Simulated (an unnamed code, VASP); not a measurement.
# One calculation of Ga2Pt, two programs

File INCAR:

```
SYSTEM = Ga2Pt
ALGO = Fast ; EDIFF = 1E-6
ENCUT = 520 ; GGA = PE
ISIF = 2 ; ISMEAR = 0
LASPH = .True. ; LCHARG = .True.
LELF = .True. ; LREAL = .False.
LVHAR = .True. ; LWAVE = .False.
NBANDS = 25 ; NELM = 100
PREC = Accurate ; SIGMA = 0.1
```

The input KPOINTS:

```
k-points
0
Gamma
  6 6 6
  0 0 0
```

The input POSCAR:

```
Ga2Pt
1.0
    0.0000000000      2.9679180000      2.9679180000
    2.9679180000      0.0000000000      2.9679180000
    2.9679180000      2.9679180000      0.0000000000
Ga Pt
2 1
Direct
    0.7500000000      0.7500000000      0.7500000000
    0.2500000000      0.2500000000      0.2500000000
    0.0000000000      0.0000000000      0.0000000000
```

Input for the unnamed code:

```yaml
crystal:
  lattice:
    - [0.0, 2.96791792, 2.96791792]
    - [2.96791792, 0.0, 2.96791792]
    - [2.96791792, 2.96791792, 0.0]
  atoms:
    - { symbol: Ga, position: [0.75, 0.75, 0.75] }
    - { symbol: Ga, position: [0.25, 0.25, 0.25] }
    - { symbol: Pt, position: [0.0, 0.0, 0.0] }
basis:
  ecutwfc: 420
kpoints:
  mp_grid: { grid: [6, 6, 6] }
hamiltonian:
  xc: pbe
scf:
  occupations: { method: gaussian, width: 0.1 }
output:
  forces: true
  stress: true
  eigenvalues: true
```

The cell comes from a database or a generator and needn't be the stable form of this composition.

Alike in both runs: task single point; functional PBE; k mesh 6 × 6 × 6; occupations gaussian, width 0.1 eV; no spin polarisation.

|  | VASP | unnamed code |
| --- | --- | --- |
| version | VASP 6.6.1 | unnamed code |
| potentials or method | VASP PAW PBE potentials, release 64 (Ga_d, Pt) | scalar-relativistic, plane waves, PAW |
| plane-wave cutoff (eV) | 520 | 420 |
| valence electrons in the cell | 36 | 44 |

|  | VASP | unnamed code | unnamed code less VASP |
| --- | --- | --- | --- |
| gap on the k mesh at the Fermi level (eV) | none | none | - |
| pressure (GPa) | 4.7 | 4.5 | -0.20 |

A gap of «none» marks a metal or a gap that the smearing closes. The two sets of potentials don't hold the same shells in valence.

Spin-orbit coupling is left out, which matters for the levels of Pt.
